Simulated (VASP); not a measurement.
# Ba2H3NO6: formation energy of a vacancy on the Ba site, part 2 of 11

Aim: the formation energy and local structure of a vacancy on the Ba site in Ba2H3NO6. The start is a cell from a database of measured crystal structures.

VASP 6.6.1, plane waves and PAW; the level of theory is named at each step.

So far. Step 2 (Relax the host again, on a new basis): The start already met the threshold, so nothing moved. The relaxed cell has a = 7.072, c = 3.840 Å (conventional setting).

## (3) The host's dielectric tensor, for the charge correction

Level of this step: PBE; plane waves and PAW (Ba_sv, O, N, H) (VASP).

Charged cells interact with their images through the host's screening, so the correction needs its dielectric constant.

The input, INCAR:

```
SYSTEM = Ba2H3NO6
PREC = Accurate
ENCUT = 400
EDIFF = 1E-08
NELM = 120
ISMEAR = 0
SIGMA = 0.05
LREAL = .FALSE.
ALGO = Normal
GGA = PE
NBANDS = 44
LWAVE = .FALSE.
LCHARG = .FALSE.
KPAR = 4
LEPSILON = .TRUE.
IBRION = 8
NSW = 1
```

The input, POSCAR:

```
Ba2H3NO6
1.0
    7.0720693552      0.0000000000      0.0000000000
   -3.5360346776      6.1245917190      0.0000000000
    0.0000000000      0.0000000000      3.8399582752
Ba O N H
2 6 1 3
Direct
    0.6666666667      0.3333333333      0.0000000000
    0.3333333333      0.6666666667      0.0000000000
    0.0000000000      0.4518617440      0.5000000000
    0.5481382560      0.5481382560      0.5000000000
    0.4518617440      0.0000000000      0.5000000000
    0.8205211142      0.0000000000      0.0000000000
    0.0000000000      0.8205211142      0.0000000000
    0.1794788858      0.1794788858      0.0000000000
    0.0000000000      0.0000000000      0.0000000000
    0.0000000000      0.3137930478      0.5000000000
    0.6862069522      0.6862069522      0.5000000000
    0.3137930478      0.0000000000      0.5000000000
```

The input, KPOINTS:

```
Automatic mesh
0
Gamma
4 4 6
0 0 0
```

Potentials, in the order of the species: Ba_sv, O, N and H (PBE family, release 64).

Launch:

```
> mpirun -np 4 vasp_std
```

Log:

```text
[... set-up lines as in an earlier step ...]
 entering main loop
       N       E                     dE             d eps       ncg     rms          rms(c)
DAV:   1     0.369540918360E+03    0.36954E+03   -0.27971E+04  1408   0.109E+03
DAV:   2    -0.542515724200E+02   -0.42379E+03   -0.40512E+03  1940   0.272E+02
DAV:   3    -0.793131492560E+02   -0.25062E+02   -0.24859E+02  1752   0.719E+01
DAV:   4    -0.799126558784E+02   -0.59951E+00   -0.59871E+00  2208   0.953E+00
DAV:   5    -0.799165691829E+02   -0.39133E-02   -0.39123E-02  1712   0.847E-01    0.189E+01
DAV:   6    -0.709363675542E+02    0.89802E+01   -0.38288E+01  1556   0.283E+01    0.888E+00
DAV:   7    -0.707924683515E+02    0.14390E+00   -0.28768E+00  1936   0.791E+00    0.477E+00
DAV:   8    -0.706152659042E+02    0.17720E+00   -0.53335E-01  1692   0.404E+00    0.107E+00
DAV:   9    -0.705856134332E+02    0.29652E-01   -0.11177E-01  1896   0.179E+00    0.346E-01
DAV:  10    -0.705864841033E+02   -0.87067E-03   -0.15778E-02  1796   0.660E-01    0.138E-01
DAV:  11    -0.705867058653E+02   -0.22176E-03   -0.24472E-03  1936   0.264E-01    0.757E-02
DAV:  12    -0.705868025487E+02   -0.96683E-04   -0.40449E-04  1752   0.101E-01    0.356E-02
DAV:  13    -0.705868242128E+02   -0.21664E-04   -0.93079E-05  1856   0.421E-02    0.760E-03
DAV:  14    -0.705868269130E+02   -0.27001E-05   -0.67559E-06  1664   0.125E-02    0.480E-03
DAV:  15    -0.705868274601E+02   -0.54707E-06   -0.10148E-06  1680   0.514E-03    0.975E-04
DAV:  16    -0.705868275472E+02   -0.87160E-07   -0.14852E-07  1768   0.184E-03    0.583E-04
DAV:  17    -0.705868276047E+02   -0.57461E-07   -0.78681E-09  1216   0.481E-04    0.239E-04
DAV:  18    -0.705868276327E+02   -0.27979E-07   -0.12618E-08  1184   0.444E-04    0.134E-04
DAV:  19    -0.705868276297E+02    0.29968E-08   -0.16895E-09   916   0.197E-04
   1 F= -.70586828E+02 E0= -.70586828E+02  d E =-.347518E-20
 Linear response reoptimize wavefunctions to high precision
DAV:   1    -0.705868276302E+02   -0.55479E-09   -0.32483E-10   908   0.821E-05
DAV:   2    -0.705868276304E+02   -0.20736E-09   -0.59862E-11   884   0.344E-05
DAV:   3    -0.705868276303E+02    0.11914E-09   -0.14350E-11   884   0.169E-05
 Linear response G [H, r] |phi>, progress :
  Direction:   1
       N       E                     dE             d eps       ncg     rms
RMM:   1    -0.233766489574E+03   -0.23377E+03    0.75537E+02  3191   0.110E+02
RMM:   2    -0.231121138086E+03    0.26454E+01   -0.37576E+01  2552   0.227E+01
RMM:   3    -0.232167988301E+03   -0.10469E+01   -0.35971E+00  2947   0.489E+00
RMM:   4    -0.232285644597E+03   -0.11766E+00   -0.24675E-01  3077   0.117E+00
RMM:   5    -0.232301565565E+03   -0.15921E-01   -0.19381E-02  3142   0.360E-01
RMM:   6    -0.232304608620E+03   -0.30431E-02    0.11985E-02  3189   0.121E-01
RMM:   7    -0.232305135614E+03   -0.52699E-03    0.77014E-04  3311   0.503E-02
RMM:   8    -0.232305268047E+03   -0.13243E-03    0.41500E-03  3269   0.211E-02
RMM:   9    -0.232305300103E+03   -0.32057E-04    0.26114E-03  3207   0.146E-02
RMM:  10    -0.232305333303E+03   -0.33200E-04   -0.14671E-03  3094   0.130E-02
RMM:  11    -0.232305347827E+03   -0.14523E-04   -0.90908E-03  2954   0.126E-02
RMM:  12    -0.232305346607E+03    0.12197E-05    0.45531E-05  2844   0.125E-02
RMM:  13    -0.232305363237E+03   -0.16630E-04    0.97826E-04  2798   0.124E-02
 Linear response G [H, r] |phi>, progress :
  Direction:   2
       N       E                     dE             d eps       ncg     rms
RMM:   1    -0.235325814811E+03   -0.23533E+03    0.74344E+02  3207   0.110E+02
RMM:   2    -0.231383026640E+03    0.39428E+01   -0.37987E+01  2562   0.228E+01
RMM:   3    -0.232382252834E+03   -0.99923E+00   -0.37807E+00  2942   0.491E+00
RMM:   4    -0.232495574362E+03   -0.11332E+00   -0.30346E-01  3077   0.118E+00
RMM:   5    -0.232509546269E+03   -0.13972E-01   -0.32023E-02  3147   0.360E-01
RMM:   6    -0.232511697962E+03   -0.21517E-02   -0.36524E-03  3191   0.123E-01
RMM:   7    -0.232512005447E+03   -0.30748E-03    0.19190E-03  3325   0.514E-02
RMM:   8    -0.232512065156E+03   -0.59709E-04   -0.30993E-03  3264   0.219E-02
RMM:   9    -0.232512073005E+03   -0.78486E-05    0.10287E-03  3190   0.147E-02
RMM:  10    -0.232512083083E+03   -0.10078E-04   -0.31894E-04  3101   0.130E-02
RMM:  11    -0.232512107073E+03   -0.23990E-04   -0.48470E-04  2934   0.126E-02
RMM:  12    -0.232512087201E+03    0.19872E-04    0.19038E-03  2832   0.125E-02
RMM:  13    -0.232512073153E+03    0.14048E-04   -0.33155E-03  2810   0.124E-02
 Linear response G [H, r] |phi>, progress :
  Direction:   3
       N       E                     dE             d eps       ncg     rms
RMM:   1    -0.225447523033E+03   -0.22545E+03    0.79468E+02  2848   0.104E+02
RMM:   2    -0.232115873097E+03   -0.66684E+01   -0.28395E+01  2444   0.170E+01
RMM:   3    -0.233199966345E+03   -0.10841E+01   -0.32041E+00  2842   0.395E+00
RMM:   4    -0.233305149956E+03   -0.10518E+00   -0.26565E-01  2970   0.979E-01
RMM:   5    -0.233316798085E+03   -0.11648E-01   -0.31258E-02  3043   0.303E-01
RMM:   6    -0.233318302614E+03   -0.15045E-02   -0.49650E-03  3087   0.104E-01
RMM:   7    -0.233318543516E+03   -0.24090E-03    0.23111E-03  3173   0.441E-02
RMM:   8    -0.233318567997E+03   -0.24481E-04    0.59323E-04  3152   0.191E-02
RMM:   9    -0.233318567963E+03    0.34128E-07    0.26682E-04  3074   0.129E-02
RMM:  10    -0.233318568318E+03   -0.35521E-06    0.10003E-03  2961   0.114E-02
RMM:  11    -0.233318569256E+03   -0.93786E-06    0.36183E-04  2877   0.110E-02
RMM:  12    -0.233318569297E+03   -0.40922E-07    0.18297E-04  2824   0.109E-02
RMM:  13    -0.233318569666E+03   -0.36924E-06   -0.20528E-05  2824   0.108E-02
 Linear response to external field (no local field effect), progress :
  Direction:   1
       N       E                     dE             d eps       ncg     rms          rms(c)
RMM:   1    -0.101666293950E+01   -0.10167E+01   -0.37273E+00  2851   0.366E+00
RMM:   2    -0.104346222708E+01   -0.26799E-01   -0.75820E-02  2845   0.720E-01
RMM:   3    -0.104661698928E+01   -0.31548E-02   -0.62969E-03  3107   0.176E-01
RMM:   4    -0.104695584260E+01   -0.33885E-03   -0.57627E-04  3184   0.506E-02
RMM:   5    -0.104698695174E+01   -0.31109E-04   -0.86530E-05  3173   0.171E-02
RMM:   6    -0.104699146663E+01   -0.45149E-05   -0.76354E-06  3165   0.617E-03
RMM:   7    -0.104699199281E+01   -0.52618E-06   -0.13781E-05  3153   0.279E-03
RMM:   8    -0.104699200595E+01   -0.13140E-07    0.20466E-06  3106   0.125E-03
RMM:   9    -0.104699198040E+01    0.25549E-07    0.85201E-07  2883   0.881E-04
RMM:  10    -0.104699201972E+01   -0.39314E-07    0.11681E-07  2704   0.813E-04
[...]
RMM:   6    -0.366022653833E+00    0.14919E-04   -0.14468E-06  5742   0.269E-03    0.998E-04
RMM:   7    -0.366024873206E+00   -0.22194E-05   -0.18776E-07  5869   0.104E-03    0.168E-04
RMM:   8    -0.366023737754E+00    0.11355E-05    0.53382E-07  6471   0.335E-04    0.742E-05
RMM:   9    -0.366024366118E+00   -0.62836E-06   -0.56214E-07  6188   0.219E-04    0.200E-05
RMM:  10    -0.366024452073E+00   -0.85955E-07    0.29708E-07  6718   0.158E-04    0.820E-06
RMM:  11    -0.366024432070E+00    0.20003E-07    0.16741E-07  6517   0.144E-04    0.352E-06
RMM:  12    -0.366024448654E+00   -0.16584E-07    0.95232E-08  6398   0.141E-04    0.895E-07
RMM:  13    -0.366024461441E+00   -0.12788E-07    0.18909E-08  6155   0.139E-04    0.504E-07
RMM:  14    -0.366024457712E+00    0.37295E-08    0.83947E-08  6007   0.139E-04    0.170E-07
 first order change of Fermi-energy  -0.48066E-01
 force on displaced ion       6 direction 3 :   0.003   0.000  -2.712
 Born effective charge ion    6 direction 3 :  -0.000   0.000  -0.376
 Linear response progress:
  Degree of freedom:   8/ 11
       N       E                     dE             d eps       ncg     rms          rms(c)
RMM:   1    -0.211423912090E+00   -0.21142E+00    0.10255E+00  5680   0.219E+00
RMM:   2    -0.227788378690E+00   -0.16364E-01   -0.26797E-02  4387   0.534E-01    0.377E-01
RMM:   3    -0.225661025706E+00    0.21274E-02   -0.68958E-03  4284   0.220E-01    0.252E-01
RMM:   4    -0.224912377704E+00    0.74865E-03   -0.22669E-03  4494   0.131E-01    0.129E-01
RMM:   5    -0.224969259046E+00   -0.56881E-04   -0.14167E-03  4456   0.100E-01    0.234E-02
RMM:   6    -0.224976982779E+00   -0.77237E-05   -0.53307E-05  4562   0.220E-02    0.109E-02
RMM:   7    -0.225005655770E+00   -0.28673E-04    0.61990E-06  4657   0.100E-02    0.197E-03
RMM:   8    -0.224998116091E+00    0.75397E-05    0.65498E-05  4947   0.232E-03    0.124E-03
RMM:   9    -0.224993867605E+00    0.42485E-05    0.83913E-05  4671   0.141E-03    0.236E-04
RMM:  10    -0.224995363551E+00   -0.14959E-05    0.74328E-05  5248   0.501E-04    0.761E-05
RMM:  11    -0.224995677588E+00   -0.31404E-06    0.73280E-05  5404   0.266E-04    0.301E-05
RMM:  12    -0.224995561397E+00    0.11619E-06    0.73790E-05  5473   0.194E-04    0.170E-05
RMM:  13    -0.224994538977E+00    0.10224E-05    0.84465E-05  5389   0.172E-04    0.562E-06
RMM:  14    -0.224994494260E+00    0.44717E-07    0.85568E-05  5472   0.162E-04    0.318E-06
RMM:  15    -0.224994626714E+00   -0.13245E-06    0.83691E-05  5262   0.160E-04    0.161E-06
RMM:  16    -0.224994585275E+00    0.41438E-07    0.83159E-05  5100   0.158E-04    0.709E-07
RMM:  17    -0.224994919349E+00   -0.33407E-06    0.79741E-05  4965   0.158E-04    0.223E-07
RMM:  18    -0.224994844727E+00    0.74622E-07    0.82551E-05  4929   0.157E-04    0.186E-07
RMM:  19    -0.224994868066E+00   -0.23338E-07    0.83528E-05  4881   0.157E-04    0.681E-08
 first order change of Fermi-energy  -0.34246E+00
 force on displaced ion       9 direction 1 : -69.844  -0.000   0.000
 Born effective charge ion    9 direction 1 :   2.812   0.000   0.000
 Linear response progress:
  Degree of freedom:   9/ 11
       N       E                     dE             d eps       ncg     rms          rms(c)
RMM:   1    -0.222367894747E+00   -0.22237E+00    0.12030E-01  3164   0.139E+00
RMM:   2    -0.216562782923E+00    0.58051E-02   -0.92909E-03  2510   0.246E-01    0.211E-01
RMM:   3    -0.216180437964E+00    0.38234E-03   -0.47258E-04  2754   0.629E-02    0.127E-01
RMM:   4    -0.216190202534E+00   -0.97646E-05   -0.20965E-04  2720   0.567E-02    0.104E-02
RMM:   5    -0.216171124043E+00    0.19078E-04   -0.59711E-06  2882   0.828E-03    0.477E-03
RMM:   6    -0.216167982704E+00    0.31413E-05   -0.65973E-07  2868   0.306E-03    0.161E-03
RMM:   7    -0.216154308660E+00    0.13674E-04   -0.17724E-07  3043   0.101E-03    0.223E-04
RMM:   8    -0.216155663067E+00   -0.13544E-05   -0.55402E-08  3269   0.302E-04    0.900E-05
RMM:   9    -0.216156927356E+00   -0.12643E-05    0.36782E-08  3177   0.169E-04    0.174E-05
RMM:  10    -0.216156833724E+00    0.93631E-07   -0.56176E-07  3459   0.112E-04    0.997E-06
RMM:  11    -0.216156915540E+00   -0.81816E-07   -0.35250E-07  3301   0.990E-05    0.123E-06
RMM:  12    -0.216156914837E+00    0.70267E-09   -0.33671E-07  3372   0.930E-05    0.160E-06
RMM:  13    -0.216156935037E+00   -0.20200E-07   -0.30426E-07  3218   0.918E-05    0.230E-07
RMM:  14    -0.216156940822E+00   -0.57847E-08   -0.29126E-07  3078   0.913E-05    0.115E-07
RMM:  15    -0.216156930311E+00    0.10511E-07   -0.28107E-07  3006   0.911E-05    0.103E-07
RMM:  16    -0.216156932422E+00   -0.21108E-08   -0.27369E-07  2992   0.909E-05    0.423E-08
 first order change of Fermi-energy   0.74238E-01
 force on displaced ion       9 direction 3 :  -0.000  -0.000 -24.291
 Born effective charge ion    9 direction 3 :   0.000   0.000   0.130
 Linear response progress:
  Degree of freedom:  10/ 11
       N       E                     dE             d eps       ncg     rms          rms(c)
RMM:   1    -0.181537623017E-01   -0.18154E-01    0.17803E-02  8108   0.570E-01
RMM:   2    -0.157923974123E-01    0.23614E-02   -0.23141E-03  6143   0.139E-01    0.163E-01
RMM:   3    -0.156321185528E-01    0.16028E-03   -0.12861E-03  5971   0.100E-01    0.786E-02
RMM:   4    -0.157260235086E-01   -0.93905E-04   -0.74967E-05  6452   0.235E-02    0.445E-02
RMM:   5    -0.159269058537E-01   -0.20088E-03   -0.43029E-05  6192   0.228E-02    0.564E-03
RMM:   6    -0.159255089573E-01    0.13969E-05    0.73079E-07  7012   0.514E-03    0.235E-03
RMM:   7    -0.159223308608E-01    0.31781E-05    0.87347E-07  6675   0.304E-03    0.149E-03
RMM:   8    -0.159212762376E-01    0.10546E-05   -0.80322E-07  7138   0.139E-03    0.393E-04
RMM:   9    -0.159196988628E-01    0.15774E-05   -0.12962E-08  6928   0.639E-04    0.144E-04
RMM:  10    -0.159194642447E-01    0.23462E-06    0.18095E-07  7806   0.231E-04    0.515E-05
RMM:  11    -0.159194841480E-01   -0.19903E-07    0.25879E-08  7944   0.104E-04    0.206E-05
RMM:  12    -0.159195166127E-01   -0.32465E-07    0.69696E-08  8053   0.660E-05    0.809E-06
RMM:  13    -0.159195320867E-01   -0.15474E-07    0.30055E-08  8267   0.498E-05    0.315E-06
RMM:  14    -0.159195447280E-01   -0.12641E-07    0.22052E-08  7944   0.449E-05    0.167E-06
RMM:  15    -0.159195493274E-01   -0.45994E-08    0.98894E-09  7402   0.436E-05    0.525E-07
 first order change of Fermi-energy  -0.40649E-01
 force on displaced ion      10 direction 1 : -12.827  19.984   0.000
 Born effective charge ion   10 direction 1 :   0.199   0.049   0.000
 Linear response progress:
  Degree of freedom:  11/ 11
       N       E                     dE             d eps       ncg     rms          rms(c)
RMM:   1    -0.154223771813E-01   -0.15422E-01    0.12897E-02  5774   0.487E-01
RMM:   2    -0.144355698594E-01    0.98681E-03   -0.15935E-03  5043   0.105E-01    0.981E-02
RMM:   3    -0.145216382791E-01   -0.86068E-04   -0.50317E-05  5035   0.219E-02    0.600E-02
RMM:   4    -0.147741402798E-01   -0.25250E-03   -0.35664E-05  4789   0.256E-02    0.380E-03
RMM:   5    -0.147628295058E-01    0.11311E-04   -0.21994E-06  5931   0.403E-03    0.181E-03
RMM:   6    -0.147565709914E-01    0.62585E-05   -0.34725E-07  5237   0.226E-03    0.352E-04
RMM:   7    -0.147543031921E-01    0.22678E-05   -0.61493E-08  6089   0.671E-04    0.168E-04
RMM:   8    -0.147544230468E-01   -0.11985E-06   -0.30283E-07  6126   0.242E-04    0.337E-05
RMM:   9    -0.147544961584E-01   -0.73112E-07   -0.10288E-07  6566   0.101E-04    0.198E-05
RMM:  10    -0.147545465865E-01   -0.50428E-07   -0.58443E-08  6525   0.689E-05    0.370E-06
RMM:  11    -0.147545610740E-01   -0.14488E-07   -0.26393E-08  6819   0.542E-05    0.187E-06
RMM:  12    -0.147545720982E-01   -0.11024E-07    0.55939E-09  6521   0.508E-05    0.619E-07
RMM:  13    -0.147545684365E-01    0.36617E-08    0.11443E-08  5930   0.498E-05    0.232E-07
 first order change of Fermi-energy  -0.17542E-01
 force on displaced ion      10 direction 3 :  -0.000   0.001  -1.075
 Born effective charge ion   10 direction 3 :   0.000  -0.000   0.362
 Born effective charges drift removed
 Linear response finished
```

Run time: 12 min. Hardware: 4 MPI ranks of AMD EPYC 9R45, shared host; peak memory 2.7 GiB; 47 min of CPU time.

(Part 2 of 11 ends here.)

[Lines on the potential files, build, host, timing and source positions are cut from VASP's logs without a mark.]

[Logs are printed without paths, hosts, clocks, repeated set-up lines and the standing remarks that a program may print on its own settings, such as how far it seeks lower states.]

[Hosts, paths, dates, database ids (printed as entryN), source tags and the programs' standing remarks are cut or masked in the printed files.]

[In band tables of VASP the shares of atoms and orbitals are scaled to a sum of 1 inside the atoms' spheres.]

[Runs that stopped without an error message from VASP are left out.]
